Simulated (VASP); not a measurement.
# Al3GaSb4 (Pm) in VASP: a series of runs

Al3GaSb4 is run at these levels: PBEsol; tasks: single point, relaxation of cell and atoms.

All numbers are computed with VASP 6.6.1; they aren't measurements. Logs are shortened: lines on timing, memory, paths and dates and some standing lists are left out, and cuts for length are marked.

## (1) The cell of the first run

The structure is monoclinic, space group Pm (No. 6). The conventional cell has a = 6.147 Å, b = 3.815 Å, c = 6.604 Å, α = 90.00°, β = 90.03°, γ = 90.00°. Within 3.0 Å of Al (site symmetry m) lie 4 Sb at 2.29 to 2.32 Å. Al (site symmetry m) has 4 Sb at 2.31 to 2.32 Å within 3.1 Å. Al (site symmetry m) has 4 Sb at 2.31 to 2.32 Å within 3.1 Å. Within 3.1 Å of Ga (site symmetry m) lie 4 Sb at 2.36 to 2.39 Å. Sb (site symmetry m) has 3 Al at 2.31 Å and 1 Ga at 2.39 Å within 3.1 Å. Sb (site symmetry m) has 4 Al at 2.32 Å within 3.1 Å. Sb (site symmetry m) has 2 Al at 2.29 to 2.31 Å and 2 Ga at 2.36 Å within 3.0 Å. Within 3.0 Å of Sb (site symmetry m) lie 3 Al at 2.30 to 2.32 Å and 1 Ga at 2.37 Å.

## (2) Single point, PBEsol

File INCAR:

```
SYSTEM = Al3GaSb4
PREC = Accurate
ENCUT = 500
EDIFF = 1E-6
ISMEAR = 0
SIGMA = 0.1
LREAL = .FALSE.
LASPH = .TRUE.
NELM = 120
ALGO = Normal
ISIF = 2
LWAVE = .FALSE.
LCHARG = .FALSE.
GGA = PS
NBANDS = 31
GGA_COMPAT = .FALSE.
```

File KPOINTS:

```
regular mesh
0
G
  4 6 4
  0 0 0
```

File POSCAR:

```
Al3GaSb4
1.0
    6.1472730539      0.0000000000      0.0001401580
    0.0000000000      3.8151620942      0.0000000000
   -0.0039445868      0.0000000000      6.6038432865
Al Ga Sb
3 1 4
Direct
    0.5002300429      0.5000000000      0.1673295662
    0.0009207031      0.5000000000      0.8348055926
    0.0010880657      0.0000000000      0.3316926346
    0.4994217128      0.0000000000      0.6662009018
    0.1111724737      0.0000000000      0.6663292504
    0.1224543244      0.5000000000      0.1671578642
    0.6251234792      0.5000000000      0.8401923549
    0.6231881982      0.0000000000      0.3262928352
```

Potentials or basis: VASP PAW PBE potentials, release 64 (Al, Ga_d, Sb).

Run with:

```bash
cat potpaw_PBE.64/Al/POTCAR potpaw_PBE.64/Ga_d/POTCAR potpaw_PBE.64/Sb/POTCAR > POTCAR
mpirun -np 1 vasp_std > vasp.out
```

OUTCAR:

```text
SYSTEM = Al3GaSb4
   PREC = Accurate
   ENCUT = 500
   EDIFF = 1E-6
   ISMEAR = 0
   LREAL = .FALSE.
   LASPH = .TRUE.
   NELM = 120
   ISIF = 2
   GGA = PS

 ion  position               nearest neighbor table
   1  0.500  0.500  0.167-   7 2.29   8 2.30   8 2.30   6 2.32
   2  0.001  0.500  0.835-   5 2.31   5 2.31   7 2.31   6 2.32
   3  0.001  0.000  0.332-   5 2.31   6 2.32   6 2.32   8 2.32
   4  0.499  0.000  0.666-   7 2.36   7 2.36   8 2.37   5 2.39
   5  0.111  0.000  0.666-   2 2.31   2 2.31   3 2.31   4 2.39   7 3.73   7 3.73   8 3.75
   6  0.122  0.500  0.167-   2 2.32   3 2.32   3 2.32   1 2.32   7 3.74   8 3.76   8 3.76   8 3.77
                             8 3.77   7 3.77
   7  0.625  0.500  0.840-   1 2.29   2 2.31   4 2.36   4 2.36   5 3.73   5 3.73   8 3.73   8 3.73
                             6 3.74   6 3.77
   8  0.623  0.000  0.326-   1 2.30   1 2.30   3 2.32   4 2.37   7 3.73   7 3.73   5 3.75   6 3.76
                             6 3.76   6 3.77   6 3.77

  LATTYP: Found a simple monoclinic cell.
 ALAT       =     6.1472730555
 B/A-ratio  =     0.6206267494
 C/A-ratio  =     1.0742721862
 COS(beta)  =    -0.0005745167

  Lattice vectors:

 A1 = (   6.1472730539,   0.0000000000,   0.0001401580)
 A2 = (   0.0000000000,   3.8151620942,   0.0000000000)
 A3 = (  -0.0039445868,   0.0000000000,   6.6038432865)

Analysis of symmetry for initial positions (statically):
=====================================================================
 Subroutine PRICEL returns:
 Original cell was already a primitive cell.

 Routine SETGRP: Setting up the symmetry group for a
 simple monoclinic supercell.

 Subroutine GETGRP returns: Found  2 space group operations
 (whereof  2 operations were pure point group operations)
 out of a pool of  4 trial point group operations.

The static configuration has the point symmetry C_1h.

Analysis of symmetry for dynamics (positions and initial velocities):
=====================================================================
 Subroutine PRICEL returns:
 Original cell was already a primitive cell.

 Routine SETGRP: Setting up the symmetry group for a
 simple monoclinic supercell.

 Subroutine GETGRP returns: Found  2 space group operations
 (whereof  2 operations were pure point group operations)
 out of a pool of  4 trial point group operations.

The dynamic configuration has the point symmetry C_1h.

 Subroutine INISYM returns: Found  2 space group operations
 (whereof  2 operations are pure point group operations),
 and found     1 'primitive' translations

----------------------------------------------------------------------------------------

                                     Primitive cell

  volume of cell :     154.8789

  direct lattice vectors                    reciprocal lattice vectors
     6.147273054  0.000000000  0.000140158     0.162673754  0.000000000  0.000097168
     0.000000000  3.815162094  0.000000000     0.000000000  0.262112061  0.000000000
    -0.003944587  0.000000000  6.603843287    -0.000003453  0.000000000  0.151426971

  length of vectors
     6.147273055  3.815162094  6.603844465     0.162673783  0.262112061  0.151426971

  position of ions in fractional coordinates (direct lattice)
     0.500230043  0.500000000  0.167329566
     0.000920703  0.500000000  0.834805593
     0.001088066  0.000000000  0.331692635
     0.499421713  0.000000000  0.666200902
     0.111172474  0.000000000  0.666329250
     0.122454324  0.500000000  0.167157864
     0.625123479  0.500000000  0.840192355
     0.623188198  0.000000000  0.326292835

  ion indices of the primitive-cell ions
   primitive index   ion index
                 1           1
                 2           2
                 3           3
                 4           4
                 5           5
                 6           6
                 7           7
                 8           8

----------------------------------------------------------------------------------------

 KPOINTS: regular mesh

Automatic generation of k-mesh.
[... 59 lines left out ...]

 k-point     3 :       0.5000    0.0000    0.0000
  band No.  band energies     occupation
      1      -6.3784      2.00000
      2      -6.3471      2.00000
      3      -6.3003      2.00000
      4      -6.2303      2.00000
      5      -6.2091      2.00000
      6      -3.6864      2.00000
[... 23 lines left out ...]
     30      13.0873      0.00000
     31      13.1676      0.00000

 k-point     4 :       0.0000    0.1667    0.0000
  band No.  band energies     occupation
      1      -6.3745      2.00000
      2      -6.3450      2.00000
      3      -6.3066      2.00000
      4      -6.2275      2.00000
      5      -6.2141      2.00000
      6      -4.2576      2.00000
[... 23 lines left out ...]
     30      14.4865      0.00000
     31      14.8068      0.00000

 k-point     5 :       0.2500    0.1667    0.0000
  band No.  band energies     occupation
      1      -6.3754      2.00000
      2      -6.3444      2.00000
      3      -6.3059      2.00000
      4      -6.2279      2.00000
      5      -6.2145      2.00000
      6      -4.0240      2.00000
[... 23 lines left out ...]
     30      13.8445      0.00000
     31      13.9156      0.00000
[... 542 lines left out ...]
     30      15.4518      0.00000
     31      15.5602      0.00000

 k-point    22 :       0.2500    0.3333    0.2500
  band No.  band energies     occupation
      1      -6.3853      2.00000
      2      -6.3370      2.00000
      3      -6.3036      2.00000
      4      -6.2255      2.00000
      5      -6.2230      2.00000
      6      -3.0698      2.00000
[... 23 lines left out ...]
     30      14.6817      0.00000
     31      15.2549      0.00000

 k-point    23 :       0.5000    0.3333    0.2500
  band No.  band energies     occupation
      1      -6.3857      2.00000
      2      -6.3366      2.00000
      3      -6.3024      2.00000
      4      -6.2261      2.00000
      5      -6.2233      2.00000
      6      -2.4790      2.00000
[... 23 lines left out ...]
     30      14.0714      0.00000
     31      14.4150      0.00000

 k-point    24 :      -0.2500    0.3333    0.2500
  band No.  band energies     occupation
      1      -6.3851      2.00000
      2      -6.3371      2.00000
      3      -6.3035      2.00000
      4      -6.2256      2.00000
      5      -6.2230      2.00000
      6      -3.0721      2.00000
[... 23 lines left out ...]
     30      14.6818      0.00000
     31      15.2092      0.00000

 [... further k-points ...]

------------------------ aborting loop because EDIFF is reached ----------------------------------------

  FORCE on cell =-STRESS in cart. coord.  units (eV):
  Direction    XX          YY          ZZ          XY          YZ          ZX
  --------------------------------------------------------------------------------------
  -------------------------------------------------------------------------------------
  Total       52.1425588     50.8260582     50.2794313      0.0000000      0.0000000     -0.1397182
  in kB      539.3996474    525.7808305    520.1261343      0.0000000      0.0000000     -1.4453441
  external PRESSURE =     528.4355374 kB  Pullay stress =       0.0000000 kB

 VOLUME and BASIS-vectors are now :
 -----------------------------------------------------------------------------
  energy-cutoff  :      500.00
  volume of cell :      154.88
      direct lattice vectors                 reciprocal lattice vectors
     6.147273054  0.000000000  0.000140158     0.162673754  0.000000000  0.000097168
     0.000000000  3.815162094  0.000000000     0.000000000  0.262112061  0.000000000
    -0.003944587  0.000000000  6.603843287    -0.000003453  0.000000000  0.151426971

 POSITION                                       TOTAL-FORCE (eV/Angst)
 -----------------------------------------------------------------------------------
      3.07439      1.90758      1.10509        -0.429311      0.000000      0.306395
      0.00237      1.90758      5.51293         0.365088      0.000000      0.108442
      0.00538      0.00000      2.19045         0.077056      0.000000     -0.126146
      3.06745      0.00000      4.39956        -0.359469      0.000000     -0.192797
      0.68078      0.00000      4.40035         1.217584      0.000000     -0.052915
      0.75210      1.90758      1.10390         0.074449      0.000000      0.066950
      3.83949      1.90758      5.54859        -0.729404      0.000000     -1.309924
      3.82962      0.00000      2.15487        -0.215994      0.000000      1.199995
 -----------------------------------------------------------------------------------
    total drift:                               -0.000279      0.000000     -0.000221

  FREE ENERGIE OF THE ION-ELECTRON SYSTEM (eV)
  ---------------------------------------------------
  free  energy   TOTEN  =       -25.4944832522 eV

  energy  without entropy=      -25.4927535413  energy(sigma->0) =      -25.49361840
```

It took 3.6 min on 1 thread of Oxide Virtual Turin-like, shared host; peak memory 0.31 GiB.

What came out:

```yaml
Free_energy: -25.4945 eV
Pressure: 52.8 GPa
Largest_force: 1.499 eV/Å
Band_gap_on_the_k_mesh: zero (bands 21 and 22 overlap by 0.13 eV)
```

Forces in eV/Å, atoms in the order of the input:
```
Al  -0.429  0.000  0.306
Al   0.365  0.000  0.108
Al   0.077  0.000 -0.126
Ga  -0.359  0.000 -0.193
Sb   1.218  0.000 -0.053
Sb   0.074  0.000  0.067
Sb  -0.729  0.000 -1.310
Sb  -0.216  0.000  1.200
```

Stress tensor (GPa, compression positive):
```
53.94  0.00 -0.14
 0.00 52.58  0.00
-0.14  0.00 52.01
```

Levels at points of the mesh, in eV from the Fermi level:
```tsv
k point	band 17	band 18	band 19	band 20	band 21	band 22	band 23	band 24	band 25	band 26
(0.00, 0.00, 0.00)	-1.86	-1.63	-0.18	-0.01	0.02	0.28	1.46	2.54	2.57	2.71
(0.50, 0.00, 0.00)	-2.61	-1.19	-1.19	-1.04	-1.00	0.87	1.11	1.44	2.02	2.37
(0.00, 0.50, 0.00)	-5.02	-3.39	-3.32	-3.20	-3.10	0.92	0.95	3.92	4.13	4.15
(0.50, 0.50, 0.00)	-4.74	-2.50	-2.47	-2.44	-2.33	1.89	2.25	2.30	2.68	3.85
(0.00, 0.00, 0.50)	-3.07	-1.46	-1.43	-1.01	-0.83	0.89	1.07	3.01	3.52	3.55
(0.50, 0.00, 0.50)	-3.20	-2.33	-2.30	-2.27	-2.12	1.33	1.46	1.52	1.86	3.80
(0.00, 0.50, 0.50)	-3.86	-3.74	-3.58	-1.65	-1.60	-0.10	0.33	2.47	2.74	3.27
(0.50, 0.50, 0.50)	-2.97	-2.77	-2.74	-2.70	-2.53	0.53	0.98	1.02	1.33	1.52
```

Caveat: the cell stands under pressure; semilocal functionals underestimate gaps, and a narrow one can read as zero; the PAW data sets were made with another functional, which shifts forces and pressure a little; spin-orbit coupling is left out, which moves the levels of the heavy elements.

(Part 1 of 2 ends here.)
